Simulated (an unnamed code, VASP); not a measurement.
# TiB: VASP beside the unnamed code, part 2 of 2

Aim: how closely do two programs agree when they are given the same cell, functional and k mesh? The cell is taken from a series of runs on this material, whose earlier steps may have relaxed, scaled, displaced or heated it; both programs get it as it stands.

VASP 6.6.1 and the unnamed code.

So far: Set-up; VASP: relaxation of cell and atoms, PBE.

### Step 3. The unnamed code: relaxation of cell and atoms, PBE

Level of this step: the unnamed code beside VASP: Kohn-Sham DFT, plane waves, PBE (unnamed code).

The unnamed code runs on its default PAW (the set named soft_2) files.

The same cell, functional, mesh and smearing now go to the unnamed code, which takes its cutoff from its data sets.

Input file input.yaml:

```yaml
crystal:
  lattice:
    - [6.12, 0.0, 0.0]
    - [0.0, 3.06, 0.0]
    - [0.0, 0.0, 4.56]
  atoms:
    - { symbol: Ti, position: [0.177, 0.25, 0.123] }
    - { symbol: Ti, position: [0.823, 0.75, 0.877] }
    - { symbol: Ti, position: [0.323, 0.75, 0.623] }
    - { symbol: Ti, position: [0.677, 0.25, 0.377] }
    - { symbol: B, position: [0.029, 0.25, 0.603] }
    - { symbol: B, position: [0.971, 0.75, 0.397] }
    - { symbol: B, position: [0.471, 0.75, 0.103] }
    - { symbol: B, position: [0.529, 0.25, 0.897] }
kpoints:
  mp_grid: { grid: [6, 10, 8] }
hamiltonian:
  xc: pbe
scf:
  occupations: { method: gaussian, width: 0.1 }
output:
  forces: true
  stress: true
  eigenvalues: true
relax:
  adjacent_minimum: "off"
  f_tol: 0.005
  max_steps: 60
  cell: { stress_tol: 0.03 }
```

Run with:

```sh
> dft run input.yaml --threads 4 --pin off --max-ram 16384MiB --backend cpu --events-out ev --progress --plain --runs-dir out
```

Numbers of over 12 decimals in the logs are rounded to 6 here.

The log of the run:

```text
Engine: dft, aarch64-unknown-linux-gnu
Pseudopotentials: kind: paw
Pseudopotential: Ti, paw, valence charge 12, recommended cutoff 420 eV (normal), Ti.paw
Pseudopotential: B, paw, valence charge 3, recommended cutoff 420 eV (normal), B.paw
Functional definition: PBE
  parameter kappa = 0.804
  parameter beta = 0.066725
  exchange = pbe_x(kappa = kappa, mu = beta*pi^2/3)
  correlation = pbe_c(beta = beta)
Crystal: 8 atoms, lattice volume = 85.396 Å³
Basis set: ecut = 420 eV, 1657 PW (Γ), exchange–correlation on 90×48×64 points (8 copies of the dense FFT grid, shifted against one another)
Bands: 38, of which v1, the nominal top of the filled ones, is band 30 counted from 1 (29 counted from 0)
Symmetry: 8 space group operations
Space group: Pnma (ITA 62), of the structure as read, at distance tolerance 4.4e-5 Å
k-points: 120 of 480
Non-local potential: Ti, projectors of the file, l = 0: 3, l = 1: 2, l = 2: 3, l = 3: 1
Non-local potential: B, projectors of the file, l = 0: 2, l = 1: 2, l = 2: 1
PAW form: soft (Blöchl's): semilocal exchange-correlation on the pseudo side does not see the compensation charge
PAW one-centre angular grid: Ti, 590 points (default); XC on 64 Gauss nodes
PAW one-centre angular grid: B, 110 points (default); XC on 64 Gauss nodes
Initial density: superposition of atomic densities (neutral atoms: chi_scale 0, normalization atom), corrected by the library's trained network
Initial wavefunctions: pseudopotential atomic-orbital guess
Functional: x = pbe(κ = 0.804, μ = 0.219515), c = pbe(β = 0.066725)
SCF iter   1: F=—  HF=-10629.055542 eV  |F-HF|=—  |Δ(HF+E_count)|=         —  Δρ=3.41e-3  dr2=8.53e-3  ethr=1.77e-3  ⟨swp⟩=4.2  Hψ=17512  notcnv=0  defer=10
preconditioner: auto → Kerker (q_TF=auto, 2.572 Å⁻¹)  [metal: Δε(μ)=0.008 eV  Ē_g=5.419 eV  σ=0.100 eV  W_gap=0.05  n_scr=24 (ndim 8)  ℏωp=21.3 eV  f_vac=0.000  D(μ)=4.48/eV (n_scr^D=44)]
SCF iter   2: F=—  HF=-10629.053519 eV  |F-HF|=—  |Δ(HF+E_count)|=   2.02e-3  Δρ=1.74e-3  dr2=2.04e-3  ethr=1.42e-5  ⟨swp⟩=1.8  Hψ=5906  notcnv=0  defer=20
SCF iter   3: F=—  HF=-10629.053465 eV  |F-HF|=—  |Δ(HF+E_count)|=   5.42e-5  Δρ=4.56e-4  dr2=1.91e-4  ethr=3.39e-6  ⟨swp⟩=2.2  Hψ=5736  notcnv=0  defer=20
SCF iter   4: F=—  HF=-10629.053444 eV  |F-HF|=—  |Δ(HF+E_count)|=   2.13e-5  Δρ=1.02e-4  dr2=9.23e-6  ethr=3.18e-7  ⟨swp⟩=2.0  Hψ=5906  notcnv=0  defer=20
SCF iter   5: F=—  HF=-10629.053421 eV  |F-HF|=—  |Δ(HF+E_count)|=   2.30e-5  Δρ=1.93e-5  dr2=2.38e-7  ethr=1.54e-8  ⟨swp⟩=2.0  Hψ=5710  notcnv=0  defer=20
SCF iter   6: F=-10629.053421 eV  HF=-10629.053421 eV  |F-HF|=1.95e-9  |Δ(HF+E_count)|=   2.37e-8  Δρ=4.20e-6  dr2=8.47e-9  ethr=1.67e-10  ⟨swp⟩=8.3  Hψ=17201  notcnv=0
SCF 1 converged in 6 iterations: F = -10629.053421 eV  dr2 = 8.47e-9
  greatest PAW one-centre occupation: 0.999 electrons in one spin orbital (limit 2), on the Ti atom at site 3 (counted from 0), in its partial waves of l = 0
relax step   1: F+E_penalty+E_count = -10629.05342092 eV  Δ(F+E_penalty+E_count) = +0.000e0 eV  max|allowed force component| = 2.731e-1 eV/Å  Δτ_max = 0.0000 Å  P = -0.673 GPa  Ω = 85.396 Å³  (6 SCF iters, dr2 threshold 1.00e-7 eV, accepted)
[...]
relax step   5: F+E_penalty+E_count = -10629.06605643 eV  Δ(F+E_penalty+E_count) = -1.886e-4 eV  max|allowed force component| = 5.492e-4 eV/Å  Δτ_max = 0.0016 Å  P = -0.002 GPa  Ω = 85.252 Å³  energy of the carried Pulay correction = +1.085e-4 eV  (6 SCF iters, dr2 threshold 2.95e-7 eV, accepted)
[...]
relax step   6: F+E_penalty+E_count = -10629.06595483 eV  Δ(F+E_penalty+E_count) = +1.016e-4 eV  max|allowed force component| = 5.709e-4 eV/Å  Δτ_max = 0.0000 Å  P = -0.001 GPa  Ω = 85.252 Å³  stress off target by 1.29e-2 GPa  SCF on the basis re-selected at this cell (its energy is not comparable with the rows above)  (8 SCF iters)
basis re-selected at this cell: Δ(F+E_penalty+E_count) = +1.016e-4 eV, ΔP = +0.001 GPa vs the last step (what re-selecting the basis moved, of the pressure what is left beyond the Pulay correction that the steps carried, after the strain that the cell walked since its last selection, with what the two solves' SCF thresholds leave and, on support functions, any second-order correction that the steps lacked; it is no m [...]
SCF converged after 8 iterations
Free energy (F): -10629.065955 eV
Harris-Foulkes:  -10629.065955 eV  (|F-HF|=1.82e-12)
Internal energy: -10629.043716 eV  (E = F + TS)
E sigma→0 (E₀):  -10629.054835 eV
Entropy (-TS):   -0.022239 eV (-2.780 meV/atom)
Fermi energy:    13.862517 eV
--- Per-component energies (eV) ---
  E_band       = -494.884112
  E_kinetic    = 1289.584168
  E_local      = -3160.746876  (includes V_loc(G=0)·N_el)
  E_nonlocal   = 70.990728
  E_hartree    = 1322.189925
  E_xc         = -524.201516
  E_vxc        = -648.318587  (∫ρ·V_xc dr)
  E_paw        = -4502.668667  (= ΣΔE_a)
  E_vpaw       = -690.773839  (= ΣTr[D̂ρ^β])
  E_aug_tail   = 0.000445  (compensation charges beyond the density's cutoff)
  E_ewald      = -5124.191922
  E_smearing   = -0.022239  (= −TS)
  E_closure    = -0.000000  (closes the sum)
  Σ components = -10629.065955   (vs F -10629.065955, Δ=0.00e0)
--- Forces (eV/Å), atoms counted from 1 ---
  atom   1  Ti    -0.00054567     0.00000000    -0.00020569
  atom   2  Ti     0.00054567    -0.00000000     0.00020569
  atom   3  Ti     0.00054567    -0.00000000    -0.00020569
  atom   4  Ti    -0.00054567     0.00000000     0.00020569
  atom   5  B     -0.00014164     0.00000000     0.00057091
  atom   6  B      0.00014164    -0.00000000    -0.00057091
  atom   7  B      0.00014164     0.00000000     0.00057091
  atom   8  B     -0.00014164    -0.00000000    -0.00057091
  max |Σ_I F_I| component: 7.81e-18 eV/Å
--- Stress (GPa, compression-positive) ---
       -0.008199       0.000000      -0.000000
        0.000000      -0.007459      -0.000000
       -0.000000      -0.000000       0.012897
  P = ⅓ Tr σ = -0.0009 GPa (-0.009 kbar)
--- Band table (eV; the first three rows and the last of 120) ---
  k-point 0: bands = [... 26 lower, 12.8181, 13.1961, 14.4680, 14.6700, 14.7954, 15.0652, 15.3397, 15.4817, ... 4 higher]
  k-point 1: bands = [... 26 lower, 12.6782, 13.1686, 14.2548, 14.7486, 14.9096, 15.1155, 15.3208, 15.6123, ... 4 higher]
  k-point 2: bands = [... 26 lower, 12.7331, 13.0530, 13.8535, 14.8357, 14.9158, 15.2746, 15.4512, 15.7167, ... 4 higher]
  k-point 119: bands = [... 26 lower, 12.1830, 12.1830, 13.4120, 13.4120, 13.4120, 13.4120, 16.3299, 16.3299, ... 4 higher]
--- Relaxed structure (5 steps of the walk, 5 accepted, 1 SCFs on fresh bases) ---
  F+E_penalty+E_count = -10629.06595483 eV   max|allowed force component| = 5.709e-4 eV/Å   (the final SCF, on the basis selected at the relaxed cell)
  cell:  # Å, volume = 85.2523 Å³
    - [6.110017, 0.0, 0.0]
    - [0.0, 3.053850, 0.0]
    - [0.0, 0.0, 4.568944]
  atoms:
    - { symbol: Ti, position: [0.177538, 0.250000, 0.122405] }
    - { symbol: Ti, position: [0.822462, 0.750000, 0.877595] }
    - { symbol: Ti, position: [0.322462, 0.750000, 0.622405] }
    - { symbol: Ti, position: [0.677538, 0.250000, 0.377595] }
    - { symbol: B, position: [0.029849, 0.250000, 0.598729] }
    - { symbol: B, position: [0.970151, 0.750000, 0.401271] }
    - { symbol: B, position: [0.470151, 0.750000, 0.098729] }
    - { symbol: B, position: [0.529849, 0.250000, 0.901271] }
```

Wall time 38 s (4 threads of Arm Neoverse V1, shared host); peak memory 0.64 GiB.

### Step 4. Comparison

Known differences besides the potentials themselves: the cutoff is 420 eV in the unnamed code and 500 eV in VASP; the unnamed code adds a Pulay correction to the stress that steers its cell, VASP none. Total energies have different zeros and are not compared.

Both answers:

```csv
quantity,unnamed code,VASP,difference
volume (Å³),85.25,85.25,+0.00 %
"edge a after relaxation, in the typed setting (Å)",6.110,6.111,-0.01 %
"edge b after relaxation, in the typed setting (Å)",3.054,3.054,-0.01 %
"edge c after relaxation, in the typed setting (Å)",4.569,4.568,+0.01 %
```

### Step 5. Summary of results

| Property | Result |
| --- | --- |
| difference in edge c after relaxation, in the typed setting (relaxation of cell and atoms, PBE) | 0.013 % |

**Reading.** The difference in edge c after relaxation, in the typed setting is 0.013 % (relaxation of cell and atoms, PBE), within the 1.2 % picked in this series as the mark of a large difference, as far as the stopping tolerances let one tell. Such differences can come from data sets, numerical settings and the points named under the comparisons, not from the functional's error against experiment.

[Lines on the potential files, build, host, timing and source positions are cut from VASP's logs without a mark.]

[Logs are printed without paths, hosts, clocks, repeated set-up lines and the standing remarks that a program may print on its own settings, such as how far it seeks lower states.]

[Hosts, paths, dates, database ids (printed as entryN), source tags and the programs' standing remarks are cut or masked in the printed files.]

[VASP runs that did not converge can be left out without a line of their own.]
